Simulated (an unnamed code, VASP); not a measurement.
# Cross-check of B4C (Cm) between VASP and the unnamed code, part 2 of 2

Wanted: the spread between two codes on one cell, functional and k mesh. The cell is taken from a series of runs on this material, whose earlier steps may have relaxed, scaled, displaced or heated it; both programs get it as it stands.

VASP 6.6.1 and the unnamed code.

So far: The structure; the unnamed code: relaxation of cell and atoms, PBE.

**3. VASP: relaxation of cell and atoms, PBE**

Level of this step: PBE; plane waves and PAW (B, C) (VASP).

The same cell, functional, mesh and smearing now go to VASP, with its own data sets.

Lines of VASP's logs that name or quote its potential files are left out.

The input, INCAR:

```
SYSTEM = B4C
PREC = Accurate
ENCUT = 600
EDIFF = 1E-07
NELM = 120
ISMEAR = -1
SIGMA = 0.01
LREAL = .FALSE.
ALGO = Normal
GGA = PE
NBANDS = 39
LORBIT = 11
LWAVE = .FALSE.
LCHARG = .FALSE.
ISIF = 3
IBRION = 2
NSW = 80
EDIFFG = -0.005
LASPH = .TRUE.
GGA_COMPAT = .FALSE.
NELMIN = 4
EFERMI = MIDGAP
KPAR = 4
```

The input, POSCAR:

```
B4C
1.0
    4.3775140000     -2.7969930000      0.0000000000
    4.3775140000      2.7969930000      0.0000000000
   -2.4313900000      0.0000000000      4.4221220000
B C
12 3
Direct
    0.4918120150      0.4918120150      0.8373929982
    0.8242123148      0.5021889847      0.4846763613
    0.1689032206      0.4939944883      0.5046952572
    0.5021889847      0.8242123148      0.4846763613
    0.4939944883      0.1689032206      0.5046952572
    0.3066231410      0.3066231410      0.1807555287
    0.6899714355      0.6899714355      0.8117530453
    0.8119132054      0.3031042809      0.6948184605
    0.1824518353      0.6961681728      0.2991430359
    0.3031042809      0.8119132054      0.6948184605
    0.6961681728      0.1824518353      0.2991430359
    0.0005236098      0.0005236098      0.9889742979
    0.5030407118      0.5030407118      0.1750519321
    0.1242573656      0.1242573656      0.8819139318
    0.8794863377      0.8794863377      0.1035747092
```

The input, KPOINTS:

```
Automatic mesh
0
Gamma
6 6 6
0 0 0
```

PAW data sets: B and C (PBE family, release 64).

The run is started by

```sh
$ mpirun -np 4 vasp_std
```

Numbers of over 12 decimals in the logs are rounded to 6 here.

The program printed:

```text
[banner, memory and clock lines left out]
running    4 mpi-ranks, on    1 nodes
 distrk:  each k-point on    1 cores,    4 groups
 distr:  one band on    1 cores,    1 groups

 POSCAR found type information on POSCAR B C
 POSCAR found :  2 types and      15 ions
 LDA part: xc-table for (Slater+PW92), standard interpolation
 POSCAR, INCAR and KPOINTS ok, starting setup
 FFT: planning ... GRIDC
 FFT: planning ... GRID_SOFT
 FFT: planning ... GRID
 WAVECAR not read
 entering main loop
       N       E                     dE             d eps       ncg     rms          rms(c)
DAV:   1     0.132121810394E+03    0.13212E+03   -0.24752E+04  5304   0.128E+03
DAV:   2    -0.105911459461E+03   -0.23803E+03   -0.22076E+03  6848   0.246E+02
DAV:   3    -0.116379946790E+03   -0.10468E+02   -0.10367E+02  6993   0.456E+01
DAV:   4    -0.116509106498E+03   -0.12916E+00   -0.12894E+00  6777   0.538E+00
DAV:   5    -0.116511315658E+03   -0.22092E-02   -0.22086E-02  6732   0.695E-01    0.145E+01
DAV:   6    -0.110866593892E+03    0.56447E+01   -0.72095E+00  6476   0.113E+01    0.765E+00
DAV:   7    -0.109715908144E+03    0.11507E+01   -0.28497E+00  6479   0.717E+00    0.301E+00
DAV:   8    -0.109658393733E+03    0.57514E-01   -0.28372E-01  6793   0.261E+00    0.680E-01
DAV:   9    -0.109661889116E+03   -0.34954E-02   -0.32166E-02  6640   0.897E-01    0.206E-01
DAV:  10    -0.109662548978E+03   -0.65986E-03   -0.22597E-03  6761   0.228E-01    0.746E-02
DAV:  11    -0.109662736249E+03   -0.18727E-03   -0.29645E-04  6472   0.920E-02    0.280E-02
DAV:  12    -0.109662775902E+03   -0.39652E-04   -0.59323E-05  6553   0.394E-02    0.104E-02
DAV:  13    -0.109662782767E+03   -0.68655E-05   -0.10395E-05  6568   0.159E-02    0.314E-03
DAV:  14    -0.109662783305E+03   -0.53762E-06   -0.72340E-07  6785   0.436E-03    0.792E-04
DAV:  15    -0.109662783406E+03   -0.10100E-06   -0.82191E-08  4152   0.145E-03    0.296E-04
DAV:  16    -0.109662783433E+03   -0.26921E-07   -0.94157E-09  4073   0.548E-04
   1 F= -.10966278E+03 E0= -.10966278E+03  d E =-.109663E+03
[... from here on, the cycles between the ionic steps are left out ...]
   2 F= -.10965780E+03 E0= -.10965780E+03  d E =0.498489E-02
   3 F= -.10966744E+03 E0= -.10966744E+03  d E =-.465618E-02
   4 F= -.10966767E+03 E0= -.10966767E+03  d E =-.226932E-03
   5 F= -.10966784E+03 E0= -.10966784E+03  d E =-.399272E-03
   6 F= -.10966779E+03 E0= -.10966779E+03  d E =0.509600E-04
   7 F= -.10966785E+03 E0= -.10966785E+03  d E =-.153874E-04
   8 F= -.10966786E+03 E0= -.10966786E+03  d E =-.745460E-05
   9 F= -.10966786E+03 E0= -.10966786E+03  d E =-.744960E-05
 curvature:  -0.43 expect dE=-0.350E-05 dE for cont linesearch -0.127E-09
 trial: gam= 0.42099 g(F)=  0.771E-05 g(S)=  0.515E-06 ort =-0.861E-07 (trialstep = 0.705E+00)
 search vector abs. value=  0.125E-04
 bond charge predicted
       N       E                     dE             d eps       ncg     rms          rms(c)
DAV:   1    -0.109667864812E+03   -0.30868E-05   -0.36499E-04  5332   0.958E-02    0.449E-03
DAV:   2    -0.109667864802E+03    0.98653E-08   -0.57678E-06  6961   0.117E-02    0.270E-03
DAV:   3    -0.109667864675E+03    0.12736E-06   -0.59448E-07  6778   0.439E-03    0.753E-04
DAV:   4    -0.109667864688E+03   -0.13195E-07   -0.14287E-07  4583   0.179E-03
  10 F= -.10966786E+03 E0= -.10966786E+03  d E =-.296298E-05
 trial-energy change:   -0.000003  1 .order   -0.000003   -0.000006   -0.000000
 step:   0.7134(harm=  0.7134)  dis= 0.00017  next Energy=  -109.667865 (dE=-0.292E-05)
 reached required accuracy - stopping structural energy minimisation
```

From OUTCAR (step 3):

```text
ion  position               nearest neighbor table
   1  0.492  0.492  0.837-  13 1.66   7 1.80  10 1.81   8 1.81   3 1.83   5 1.83
   2  0.824  0.502  0.485-   3 1.74  13 1.76   8 1.79   7 1.79  11 1.80   4 1.80
   3  0.169  0.494  0.505-   2 1.74   9 1.79   6 1.79  10 1.81   5 1.82   1 1.83
   4  0.502  0.824  0.485-   5 1.74  13 1.76  10 1.79   7 1.79   9 1.80   2 1.80
   5  0.494  0.169  0.505-   4 1.74  11 1.79   6 1.79   8 1.81   3 1.82   1 1.83
   6  0.307  0.307  0.181-  14 1.58  13 1.73   9 1.76  11 1.76   3 1.79   5 1.79
   7  0.690  0.690  0.812-  15 1.60  10 1.75   8 1.75   4 1.79   2 1.79   1 1.80
   8  0.812  0.303  0.695-  14 1.61   7 1.75  11 1.75   2 1.79   5 1.81   1 1.81
   9  0.182  0.696  0.299-  15 1.61  10 1.75   6 1.76  13 1.76   3 1.79   4 1.80
  10  0.303  0.812  0.695-  14 1.61   7 1.75   9 1.75   4 1.79   3 1.81   1 1.81
  11  0.696  0.182  0.299-  15 1.61   8 1.75   6 1.76  13 1.76   5 1.79   2 1.80
  12  0.001  0.001  0.989-  14 1.42  15 1.43
  13  0.503  0.503  0.175-   1 1.66   6 1.73   9 1.76  11 1.76   4 1.76   2 1.76
  14  0.124  0.124  0.882-  12 1.42   6 1.58  10 1.61   8 1.61
  15  0.879  0.879  0.104-  12 1.43   7 1.60  11 1.61   9 1.61

  LATTYP: Found a base centered monoclinic cell.
 ALAT       =     8.7550280000
 B/A-ratio  =     0.6389455294
 C/A-ratio  =     0.5764077649
 COS(beta)  =    -0.4818005197

 Subroutine GETGRP returns: Found  2 space group operations
 (whereof  2 operations were pure point group operations)

The static configuration has the point symmetry C_1h.

 Found     68 irreducible k-points:

   k-points           NKPTS =     68   k-points in BZ     NKDIM =     68   number of bands    NBANDS=     39

   dimension x,y,z NGX =    42 NGY =   42 NGZ =   40
   dimension x,y,z NGXF=    84 NGYF=   84 NGZF=   80

   ENCUT  =  600.0 eV  44.10 Ry    6.64 a.u.  10.38 10.38 10.08*2*pi/ulx,y,z

   NELECT =      48.0000    total number of electrons

 k-points in reciprocal lattice and weights: Automatic mesh
   0.00000000  0.00000000  0.00000000       0.005
   0.16666667  0.00000000 -0.00000000       0.019
   0.33333333 -0.00000000  0.00000000       0.019
   0.50000000  0.00000000  0.00000000       0.009
   0.16666667  0.16666667 -0.00000000       0.009
   0.33333333  0.16666667 -0.00000000       0.019
   0.50000000  0.16666667  0.00000000       0.019
  -0.33333333  0.16666667  0.00000000       0.019
  -0.16666667  0.16666667  0.00000000       0.009
[...]
-0.33333333  0.33333333  0.50000000       0.009
   0.50000000  0.50000000  0.50000000       0.005

 average (electrostatic) potential at core
       1 -26.2877       2 -26.0277       3 -25.6745       4 -26.0277       5 -25.6745
       6 -26.3922       7 -25.9460       8 -26.0668       9 -26.5128      10 -26.0668
      11 -26.5128      12 -27.4426      13 -49.6524      14 -47.6032      15 -47.6819

 E-fermi :   6.5509

 k-point     1 :       0.0000    0.0000    0.0000
  band No.  band energies     occupation
    ...
     20       3.5518      2.00000
     21       4.0716      2.00000
     22       4.1363      2.00000
     23       4.3957      2.00000
     24       4.8996      2.00000
     25      10.0653      0.00000
     26      10.3336      0.00000
     27      10.4318      0.00000
     28      10.8798      0.00000
     29      11.2876      0.00000
    ...

 k-point     2 :       0.1667    0.0000   -0.0000
  band No.  band energies     occupation
    ...
     20       3.4828      2.00000
     21       3.7930      2.00000
     22       4.0879      2.00000
     23       4.3865      2.00000
     24       4.6895      2.00000
     25       9.5999      0.00000
     26       9.8764      0.00000
     27      10.4019      0.00000
     28      11.0367      0.00000
     29      11.5570      0.00000
    ...

 k-point     3 :       0.3333   -0.0000    0.0000
  band No.  band energies     occupation
    ...
     20       3.0088      2.00000
     21       3.6104      2.00000
     22       3.7471      2.00000
     23       4.1004      2.00000
     24       4.4955      2.00000
     25       8.5614      0.00000
     26       9.0164      0.00000
     27       9.6883      0.00000
     28      11.4958      0.00000
     29      11.8682      0.00000
    ...

  Total       -0.0058477      0.0006688      0.0004647      0.0000000      0.0000000     -0.0015250
  in kB       -0.0860042      0.0098360      0.0068352      0.0000000      0.0000000     -0.0224282
  external PRESSURE =      -0.0231110 kB  Pullay stress =       0.0000000 kB

  energy-cutoff  :      600.00
  volume of cell :      108.94
      direct lattice vectors                 reciprocal lattice vectors
     4.387817582 -2.802611158  0.000117129     0.113950192 -0.178405056  0.062696050
     4.387817582  2.802611158  0.000117129     0.113950192  0.178405056  0.062696050
    -2.436992449  0.000000000  4.429238486    -0.000006027  0.000000000  0.225769129

 POSITION                                       TOTAL-FORCE (eV/Angst)
 -----------------------------------------------------------------------------------
      2.27510      0.00000      3.71012         0.000881      0.000000      0.000753
      4.63918     -0.90228      2.14646         0.000397     -0.000892      0.000797
      1.67859      0.91043      2.23625        -0.000124      0.000438     -0.000834
      4.63918      0.90228      2.14646         0.000397      0.000892      0.000797
      1.67859     -0.91043      2.23625        -0.000124     -0.000438     -0.000834
      2.25136      0.00000      0.80069        -0.000942      0.000000     -0.000243
      4.07575      0.00000      3.59553         0.000438      0.000000     -0.000507
      3.19901     -1.42524      3.07728        -0.000385      0.000755     -0.000693
      3.12604      1.43855      1.32507         0.000330     -0.001025      0.001029
      3.19901      1.42524      3.07728        -0.000385     -0.000755     -0.000693
      3.12604     -1.43855      1.32507         0.000330      0.001025      0.001029
     -2.40587      0.00000      4.38007         0.001039      0.000000     -0.001175
      3.98920      0.00000      0.77539         0.000386      0.000000     -0.000946
     -1.05457      0.00000      3.90369        -0.001261      0.000000      0.000499
      7.46094      0.00000      0.46110        -0.000978      0.000000      0.001020
 -----------------------------------------------------------------------------------
    total drift:                                0.000035     -0.000000      0.000109

  FREE ENERGIE OF THE ION-ELECTRON SYSTEM (eV)
  ---------------------------------------------------
  free  energy   TOTEN  =      -109.6678646878 eV

  energy  without entropy=     -109.6678646878  energy(sigma->0) =     -109.66786469

 reached required accuracy - stopping structural energy minimisation

 total charge
# of ion       s       p       d       tot
------------------------------------------
    1        0.666   1.318   0.000   1.984
    2        0.687   1.319   0.000   2.005
    3        0.683   1.335   0.000   2.017
    4        0.687   1.319   0.000   2.005
    5        0.683   1.335   0.000   2.017
    6        0.688   1.388   0.000   2.075
    7        0.688   1.401   0.000   2.089
    8        0.683   1.396   0.000   2.079
    9        0.682   1.364   0.000   2.045
   10        0.683   1.396   0.000   2.079
   11        0.682   1.364   0.000   2.045
   12        0.857   1.188   0.000   2.045
   13        0.821   1.604   0.000   2.425
   14        0.844   1.826   0.000   2.670
   15        0.840   1.816   0.000   2.655
--------------------------------------------------
tot         10.872  21.366   0.000  32.238

[... 3 further parts left out ...]
```

CONTCAR:

```
B4C
   1.00000000000000
     4.3878175820568632   -2.8026111576787862    0.0001171285134217
     4.3878175820568632    2.8026111576787862    0.0001171285134217
    -2.4369924485798062    0.0000000000000000    4.4292384858688489
  B               C
    12     3
Direct
     0.4918574022858513    0.4918574022858513    0.8376164154004742
     0.8241822734931524    0.5022393521694790    0.4845775208619360
     0.1690546809857101    0.4939037020501074    0.5048657154563873
     0.5022393521694790    0.8241822734931524    0.4845775208619360
     0.4939037020501074    0.1690546809857101    0.5048657154563873
     0.3067429874303644    0.3067429874303644    0.1807582659337023
     0.6898581228476320    0.6898581228476320    0.8117349579363121
     0.8117314649048666    0.3031908967503421    0.6947359774243481
     0.1826450937740925    0.6959346820702487    0.2991411956989749
     0.3031908967503421    0.8117314649048666    0.6947359774243481
     0.6959346820702487    0.1826450937740925    0.2991411956989749
     0.0004644945128650    0.0004644945128650    0.9889001032030675
     0.5031839877831353    0.5031839877831353    0.1750350691268653
     0.1245773927367475    0.1245773927367475    0.8813394134867070
     0.8790845854054075    0.8790845854054075    0.1040576290295854
```

The run keeps the 2 symmetry operations of its start, so it cannot find a distortion of lower symmetry.

**4. Differences**

Known differences besides the potentials themselves: the cutoff is 420 eV in the unnamed code and 600 eV in VASP; the unnamed code adds a Pulay correction to the stress that steers its cell, VASP none. Total energies have different zeros and are not compared.

Both answers:

```csv
quantity,unnamed code,VASP,difference
volume (Å³),108.94,108.94,+0.00 %
"edge a after relaxation, in the typed setting (Å)",5.207,5.207,+0.01 %
"edge c after relaxation, in the typed setting (Å)",5.056,5.055,+0.01 %
```

**5. Results**

```json
{
 "difference in edge c after relaxation, in the typed setting (relaxation of cell and atoms, PBE)": "0.0079 %"
}
```

The difference in edge c after relaxation, in the typed setting is 0.0079 % (relaxation of cell and atoms, PBE), within the 1.2 % picked in this series as the mark of a large difference, as far as the stopping tolerances let one tell. Such differences can come from data sets, numerical settings and the points named under the comparisons, not from the functional's error against experiment.

[Lines on the potential files, build, host, timing and source positions are cut from VASP's logs without a mark.]

[Logs are printed without paths, hosts, clocks, repeated set-up lines and the standing remarks that a program may print on its own settings, such as how far it seeks lower states.]

[Hosts, paths, dates, database ids (printed as entryN), source tags and the programs' standing remarks are cut or masked in the printed files.]

[VASP runs that did not converge can be left out without a line of their own.]
